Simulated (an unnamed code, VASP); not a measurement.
# BaCoS3 in two plane-wave programs, part 2 of 2

Aim: how closely do two programs agree when they are given the same cell, functional and k mesh? The cell is taken from a series of runs on this material, whose earlier steps may have relaxed, scaled, displaced or heated it; both programs get it as it stands.

VASP 6.6.1 and the unnamed code.

So far: Starting point; the unnamed code: relaxation of cell and atoms, RPBE.

The structure was built from a prototype and need not be the compound's stable phase.

## Step 3: VASP: relaxation of cell and atoms, RPBE

Level of this step: RPBE, spin-polarised from a ferromagnetic start; plane waves and PAW (Ba_sv, Co, S) (VASP).

The same cell, functional, mesh and smearing now go to VASP, with its own data sets.

Lines of VASP's logs that name or quote its potential files are left out.

File INCAR:

```
SYSTEM = BaCoS3
PREC = Accurate
ENCUT = 600
EDIFF = 1E-07
NELM = 200
ISMEAR = -1
SIGMA = 0.05
LREAL = .FALSE.
ALGO = Normal
GGA = RP
NBANDS = 29
ISPIN = 2
MAGMOM = 0.02 1.28 0.19 0.19 0.19
LASPH = .TRUE.
LMAXMIX = 4
LORBIT = 11
LWAVE = .FALSE.
LCHARG = .FALSE.
ISIF = 3
IBRION = 2
NSW = 80
EDIFFG = -0.005
GGA_COMPAT = .FALSE.
NELMIN = 4
KPAR = 2
```

File POSCAR:

```
BaCoS3
1.0
    4.7385400000      0.0000000000      0.0000000000
    0.0000000000      4.7385400000      0.0000000000
    0.0000000000      0.0000000000      4.7385400000
Ba Co S
1 1 3
Direct
    0.0000000000      0.0000000000      0.0000000000
    0.5000000000      0.5000000000      0.5000000000
    0.5000000000      0.0000000000      0.5000000000
    0.0000000000      0.5000000000      0.5000000000
    0.5000000000      0.5000000000      0.0000000000
```

File KPOINTS:

```
Automatic mesh
0
Gamma
5 5 5
0 0 0
```

Potentials, in the order of the species: Ba_sv, Co and S (PBE family, release 64).

Run with:

```bash
mpirun -np 2 vasp_std
```

Numbers of over 12 decimals in the logs are rounded to 6 here.

Log:

```text
[banner, memory and clock lines left out]
running    2 mpi-ranks, on    1 nodes
 distrk:  each k-point on    1 cores,    2 groups
 distr:  one band on    1 cores,    1 groups

 POSCAR found type information on POSCAR BaCoS
 POSCAR found :  3 types and       5 ions
|                                                                             |
|               ----> ADVICE to this user running VASP <----                  |
|                                                                             |
|     You enforced a specific xc type in the INCAR file but a different       |
|     [... a line on the potential file left out ...]
|     I HOPE YOU KNOW WHAT YOU ARE DOING!                                     |
|                                                                             |

 LDA part: xc-table for (Slater+PW92), standard interpolation
 POSCAR, INCAR and KPOINTS ok, starting setup
 FFT: planning ... GRIDC
 FFT: planning ... GRID_SOFT
 FFT: planning ... GRID
 WAVECAR not read
 entering main loop
       N       E                     dE             d eps       ncg     rms          rms(c)
DAV:   1     0.280851716170E+03    0.28085E+03   -0.17138E+04  1160   0.132E+03
DAV:   2     0.211756744663E+01   -0.27873E+03   -0.26108E+03  1238   0.284E+02
DAV:   3    -0.279746904791E+02   -0.30092E+02   -0.29115E+02  1531   0.994E+01
DAV:   4    -0.290649822883E+02   -0.10903E+01   -0.10840E+01  1581   0.182E+01
DAV:   5    -0.290959595658E+02   -0.30977E-01   -0.30955E-01  1541   0.282E+00    0.246E+01
DAV:   6    -0.533047295152E+02   -0.24209E+02   -0.10066E+02  1386   0.128E+02    0.643E+01
DAV:   7    -0.270345214333E+02    0.26270E+02   -0.33691E+01  1387   0.100E+02    0.234E+01
DAV:   8    -0.237929622423E+02    0.32416E+01   -0.15582E+01  1558   0.603E+01    0.126E+01
DAV:   9    -0.235540386502E+02    0.23892E+00   -0.41898E+00  1576   0.276E+01    0.106E+01
DAV:  10    -0.232336977331E+02    0.32034E+00   -0.58899E-01  1715   0.962E+00    0.546E+00
DAV:  11    -0.231313641561E+02    0.10233E+00   -0.16192E-01  1704   0.487E+00    0.107E+00
DAV:  12    -0.231436900736E+02   -0.12326E-01   -0.28592E-02  1344   0.895E-01    0.881E-01
DAV:  13    -0.231561785166E+02   -0.12488E-01   -0.17627E-02  1586   0.149E+00    0.135E+00
DAV:  14    -0.231518815550E+02    0.42970E-02   -0.22047E-02  1638   0.193E+00    0.342E-01
[...]
DAV:  19    -0.231532160691E+02   -0.15293E-04   -0.59884E-05  1539   0.838E-02    0.268E-02
DAV:  20    -0.231532168192E+02   -0.75014E-06   -0.71210E-06  1560   0.139E-02    0.278E-02
DAV:  21    -0.231532183906E+02   -0.15714E-05   -0.28181E-06  1391   0.230E-02    0.362E-02
DAV:  22    -0.231532139463E+02    0.44442E-05   -0.96944E-06  1582   0.411E-02    0.140E-02
DAV:  23    -0.231532145418E+02   -0.59547E-06   -0.16235E-06  1344   0.773E-03    0.125E-02
DAV:  24    -0.231532148717E+02   -0.32983E-06   -0.22076E-07  1042   0.448E-03    0.879E-03
DAV:  25    -0.231532155282E+02   -0.65658E-06   -0.93719E-07  1345   0.694E-03    0.215E-03
DAV:  26    -0.231532154969E+02    0.31380E-07   -0.88587E-08   693   0.263E-03
   1 F= -.23153215E+02 E0= -.23126054E+02  d E =-.231532E+02  mag=     2.1576
 curvature:   0.00 expect dE= 0.000E+00 dE for cont linesearch  0.000E+00
 trial: gam= 0.00000 g(F)=  0.000E+00 g(S)=  0.152E-02 ort = 0.000E+00 (trialstep = 0.100E+01)
 search vector abs. value=  0.152E-02
 bond charge predicted
       N       E                     dE             d eps       ncg     rms          rms(c)
DAV:   1    -0.231700508494E+02   -0.16835E-01   -0.20097E-01  1316   0.437E+00    0.155E+00
DAV:   2    -0.235427121162E+02   -0.37266E+00   -0.11303E+00  1372   0.138E+01    0.872E+00
DAV:   3    -0.231533340741E+02    0.38938E+00   -0.29323E-01  1336   0.106E+01    0.288E-01
DAV:   4    -0.231543302330E+02   -0.99616E-03   -0.22870E-02  1296   0.714E-01    0.401E-01
DAV:   5    -0.231538951872E+02    0.43505E-03   -0.11887E-03  1679   0.382E-01    0.179E-01
DAV:   6    -0.231538212798E+02    0.73907E-04   -0.16361E-04  1760   0.963E-02    0.829E-02
DAV:   7    -0.231538000494E+02    0.21230E-04   -0.58789E-05  1807   0.495E-02    0.203E-02
DAV:   8    -0.231537989123E+02    0.11371E-05   -0.95234E-06  1716   0.179E-02    0.137E-02
DAV:   9    -0.231537982482E+02    0.66406E-06   -0.21530E-06  1567   0.174E-02    0.677E-03
DAV:  10    -0.231537977175E+02    0.53077E-06   -0.62252E-07  1445   0.670E-03    0.332E-03
DAV:  11    -0.231537973668E+02    0.35064E-06   -0.13775E-07  1059   0.330E-03    0.102E-03
DAV:  12    -0.231537973963E+02   -0.29497E-07   -0.35904E-08   700   0.148E-03
   2 F= -.23153797E+02 E0= -.23126332E+02  d E =-.581899E-03  mag=     2.1595
 trial-energy change:   -0.000582  1 .order   -0.000594   -0.001524    0.000336
 step:   0.8134(harm=  0.8193)  dis= 0.00000  next Energy=   -23.153829 (dE=-0.613E-03)
 bond charge predicted
       N       E                     dE             d eps       ncg     rms          rms(c)
DAV:   1    -0.231544001817E+02   -0.60281E-03   -0.70373E-03  1321   0.815E-01    0.303E-01
DAV:   2    -0.231678027960E+02   -0.13403E-01   -0.33149E-02  1335   0.266E+00    0.175E+00
DAV:   3    -0.231538069516E+02    0.13996E-01   -0.20305E-02  1328   0.234E+00    0.494E-02
DAV:   4    -0.231538455107E+02   -0.38559E-04   -0.80884E-04  1331   0.139E-01    0.789E-02
DAV:   5    -0.231538209286E+02    0.24582E-04   -0.55209E-05  1652   0.868E-02    0.270E-02
DAV:   6    -0.231538220878E+02   -0.11591E-05   -0.41080E-06  1454   0.116E-02    0.166E-02
DAV:   7    -0.231538242578E+02   -0.21701E-05   -0.19660E-06  1897   0.132E-02    0.678E-03
DAV:   8    -0.231538246541E+02   -0.39631E-06   -0.56135E-07  1501   0.688E-03    0.182E-03
DAV:   9    -0.231538248619E+02   -0.20774E-06   -0.39268E-08   708   0.203E-03    0.133E-03
DAV:  10    -0.231538249935E+02   -0.13159E-06   -0.22984E-08   635   0.136E-03    0.436E-04
DAV:  11    -0.231538250700E+02   -0.76513E-07   -0.12519E-08   610   0.989E-04
   3 F= -.23153825E+02 E0= -.23126418E+02  d E =-.609573E-03  mag=     2.1591
 curvature:  -0.41 expect dE=-0.216E-06 dE for cont linesearch -0.216E-06
 trial: gam=-0.01824 g(F)=  0.393E-65 g(S)=  0.527E-06 ort = 0.283E-04 (trialstep = 0.963E+00)
 search vector abs. value=  0.282E-09
 reached required accuracy - stopping structural energy minimisation
```

Hardware: 2 MPI ranks of Intel Xeon 6975P-C (Granite Rapids), shared host.

OUTCAR, selected parts (step 3):

```text
ion  position               nearest neighbor table
   1  0.000  0.000  0.000-   3 3.35   4 3.35   5 3.35   3 3.35   4 3.35   4 3.35   5 3.35   4 3.35
                             3 3.35   5 3.35   3 3.35   5 3.35
   2  0.500  0.500  0.500-   3 2.37   4 2.37   5 2.37   5 2.37   3 2.37   4 2.37
   3  0.500  0.000  0.500-   2 2.37   2 2.37   1 3.35   1 3.35   1 3.35   1 3.35
   4  0.000  0.500  0.500-   2 2.37   2 2.37   1 3.35   1 3.35   1 3.35   1 3.35
   5  0.500  0.500  0.000-   2 2.37   2 2.37   1 3.35   1 3.35   1 3.35   1 3.35

  LATTYP: Found a simple cubic cell.
 ALAT       =     4.7385400000

 Subroutine GETGRP returns: Found 48 space group operations
 (whereof 48 operations were pure point group operations)

The static configuration has the point symmetry O_h .

 Found     10 irreducible k-points:

   k-points           NKPTS =     10   k-points in BZ     NKDIM =     10   number of bands    NBANDS=     29

   dimension x,y,z NGX =    40 NGY =   40 NGZ =   40
   dimension x,y,z NGXF=    80 NGYF=   80 NGZF=   80

   ENCUT  =  600.0 eV  44.10 Ry    6.64 a.u.   9.46  9.46  9.46*2*pi/ulx,y,z

   NELECT =      37.0000    total number of electrons

 k-points in reciprocal lattice and weights: Automatic mesh
   0.00000000  0.00000000  0.00000000       0.008
   0.20000000  0.00000000  0.00000000       0.048
   0.40000000  0.00000000  0.00000000       0.048
   0.20000000  0.20000000  0.00000000       0.096
   0.40000000  0.20000000  0.00000000       0.192
   0.40000000  0.40000000  0.00000000       0.096
   0.20000000  0.20000000  0.20000000       0.064
   0.40000000  0.20000000  0.20000000       0.192
   0.40000000  0.40000000  0.20000000       0.192
   0.40000000  0.40000000  0.40000000       0.064

 average (electrostatic) potential at core
       1 -34.5427       2 -84.5568       3 -86.7227       4 -86.7227       5 -86.7227

 E-fermi :   4.3981

 spin component 1
 k-point     1 :       0.0000    0.0000    0.0000
  band No.  band energies     occupation
    ...
     17       3.0935      1.00000
     18       3.0935      1.00000
     19       4.1965      0.98255
     20       4.1965      0.98255
     21       4.1965      0.98255
     22       7.2642      0.00000
     23       7.4804      0.00000
     24       7.4804      0.00000
     25       8.5824      0.00000
     26       8.5824      0.00000
    ...

 k-point     2 :       0.2000    0.0000    0.0000
  band No.  band energies     occupation
    ...
     17       3.1960      1.00000
     18       3.1961      1.00000
     19       4.0706      0.99857
     20       4.0706      0.99857
     21       4.0861      0.99805
     22       7.8399      0.00000
     23       8.1542      0.00000
     24       8.2618      0.00000
     25       8.6818      0.00000
     26       9.3134      0.00000
    ...

 k-point     3 :       0.4000    0.0000    0.0000
  band No.  band energies     occupation
    ...
     17       3.4299      1.00000
     18       3.4300      1.00000
     19       3.7833      1.00000
     20       3.7833      1.00000
     21       4.1389      0.99442
     22       8.8749      0.00000
     23       8.9722      0.00000
     24       9.6304      0.00000
     25      10.1575      0.00000
     26      10.9729      0.00000
    ...

 k-point     4 :       0.2000    0.2000    0.0000
  band No.  band energies     occupation
    ...
     16       2.9450      1.00000
     17       3.2075      1.00000
     18       3.2349      1.00000
     19       3.4347      1.00000
     20       3.9376      0.99990
     21       4.8945      0.00005
     22       8.2533      0.00000
     23       8.5768      0.00000
     24       8.5786      0.00000
     25       9.3226      0.00000
    ...

 k-point     5 :       0.4000    0.2000    0.0000
  band No.  band energies     occupation
    ...
     16       2.7734      1.00000
     17       3.3150      1.00000
     18       3.3816      1.00000
     19       3.6563      1.00000
     20       3.6893      1.00000
     21       5.2040      0.00000
     22       9.3117      0.00000
     23       9.5497      0.00000
     24       9.5730      0.00000
     25      10.0447      0.00000
    ...

 k-point     6 :       0.4000    0.4000    0.0000
  band No.  band energies     occupation
    ...
     16       3.0004      1.00000
     17       3.2676      1.00000
     18       3.3545      1.00000
     19       3.4540      1.00000
     20       4.1359      0.99475
     21       6.3458      0.00000
     22       9.3422      0.00000
     23      10.0077      0.00000
     24      10.7373      0.00000
     25      10.9605      0.00000
    ...

  Total        0.0042658      0.0042658      0.0042658      0.0000000     -0.0000000      0.0000000
  in kB        0.0638898      0.0638898      0.0638898      0.0000000     -0.0000000      0.0000000
  external PRESSURE =       0.0638898 kB  Pullay stress =       0.0000000 kB

  energy-cutoff  :      600.00
  volume of cell :      106.97
      direct lattice vectors                 reciprocal lattice vectors
     4.747073347 -0.000000000 -0.000000000     0.210656109  0.000000000 -0.000000000
    -0.000000000  4.747073347 -0.000000000     0.000000000  0.210656109 -0.000000000
     0.000000000  0.000000000  4.747073347     0.000000000  0.000000000  0.210656109

 POSITION                                       TOTAL-FORCE (eV/Angst)
 -----------------------------------------------------------------------------------
      0.00000      0.00000      0.00000         0.000000      0.000000      0.000000
      2.37354      2.37354      2.37354        -0.000000     -0.000000      0.000000
      2.37354      0.00000      2.37354         0.000000      0.000000      0.000000
      0.00000      2.37354      2.37354         0.000000      0.000000      0.000000
      2.37354      2.37354     -0.00000         0.000000      0.000000      0.000000
 -----------------------------------------------------------------------------------
    total drift:                               -0.000000      0.000000     -0.000000

  FREE ENERGIE OF THE ION-ELECTRON SYSTEM (eV)
  ---------------------------------------------------
  free  energy   TOTEN  =       -23.1538250700 eV

  energy  without entropy=      -23.0990107876  energy(sigma->0) =      -23.12641793

 reached required accuracy - stopping structural energy minimisation

 total charge
# of ion       s       p       d       tot
------------------------------------------
    1        2.002   5.624   0.255   7.881
    2        0.362   0.396   7.233   7.991
    3        1.360   2.322   0.000   3.682
    4        1.360   2.322   0.000   3.682
    5        1.360   2.322   0.000   3.682
--------------------------------------------------
tot          6.444  12.985   7.488  26.918

 magnetization (x)
# of ion       s       p       d       tot
------------------------------------------
    1       -0.000   0.006   0.008   0.014
    2        0.011   0.001   1.257   1.268
    3        0.008   0.179   0.000   0.187
    4        0.008   0.179   0.000   0.187
    5        0.008   0.179   0.000   0.187
--------------------------------------------------
tot          0.033   0.546   1.264   1.843

[... 6 further parts left out ...]
```

CONTCAR:

```
BaCoS3
   1.00000000000000
     4.7470733473472286   -0.0000000000000000   -0.0000000000000000
    -0.0000000000000000    4.7470733473472286   -0.0000000000000000
     0.0000000000000000    0.0000000000000000    4.7470733473472286
  Ba              Co              S
     1     1     3
Direct
     0.0000000000000000    0.0000000000000000    0.0000000000000000
     0.5000000000000000    0.5000000000000000    0.5000000000000000
     0.5000000000000000    0.0000000000000000    0.5000000000000000
     0.0000000000000000    0.5000000000000000    0.5000000000000000
     0.5000000000000000    0.5000000000000000    0.0000000000000000
```

The cell holds one magnetic atom, so no antiferromagnetic order fits into it. The k-mesh is coarse for a metal. Harder data sets than Ba_sv exist (the GW ones), and pressures, volumes and forces can shift noticeably with them. The run keeps the 48 symmetry operations of its start, so it cannot find a distortion of lower symmetry.

## Step 4: Differences

Known differences besides the potentials themselves: VASP starts from the moments at which the unnamed code ended; the data sets hold 45 valence electrons in the unnamed code (on its default PAW (the set named soft_2) files) and 37 in VASP; the cutoff is 420 eV in the unnamed code and 600 eV in VASP; the unnamed code makes its cores anew for this functional, VASP keeps those of its PBE data sets; the unnamed code adds a Pulay correction to the stress that steers its cell, VASP none; site moments are counted in spheres of each program's own size. Total energies have different zeros and are not compared.

Compared:

```tsv
quantity	unnamed code	VASP	difference
volume (Å³)	106.30	106.97	-0.63 %
edge a after relaxation, in the typed setting (Å)	4.737	4.747	-0.21 %
total moment (μB)	2.17	2.16	+0.01
moment on Co2 (μB)	1.28	1.27	+0.02
moment on S3 (μB)	0.19	0.19	0.00
moment on S4 (μB)	0.19	0.19	0.00
moment on S5 (μB)	0.19	0.19	0.00
```

## Step 5: Outcome

```json
{
 "difference in volume (relaxation of cell and atoms, RPBE)": "-0.63 %"
}
```

What this shows: The difference in volume is -0.63 % (relaxation of cell and atoms, RPBE), within the 1.2 % picked in this series as the mark of a large difference, as far as the stopping tolerances let one tell. The data sets hold unlike numbers of valence electrons (45 in the unnamed code and 37 in VASP), so part of the differences may come from the potentials. Such differences can come from data sets, numerical settings and the points named under the comparisons, not from the functional's error against experiment.

[Lines on the potential files, build, host, timing and source positions are cut from VASP's logs without a mark.]

[Logs are printed without paths, hosts, clocks, repeated set-up lines and the standing remarks that a program may print on its own settings, such as how far it seeks lower states.]

[Hosts, paths, dates, database ids (printed as entryN), source tags and the programs' standing remarks are cut or masked in the printed files.]

[VASP runs that did not converge can be left out without a line of their own.]
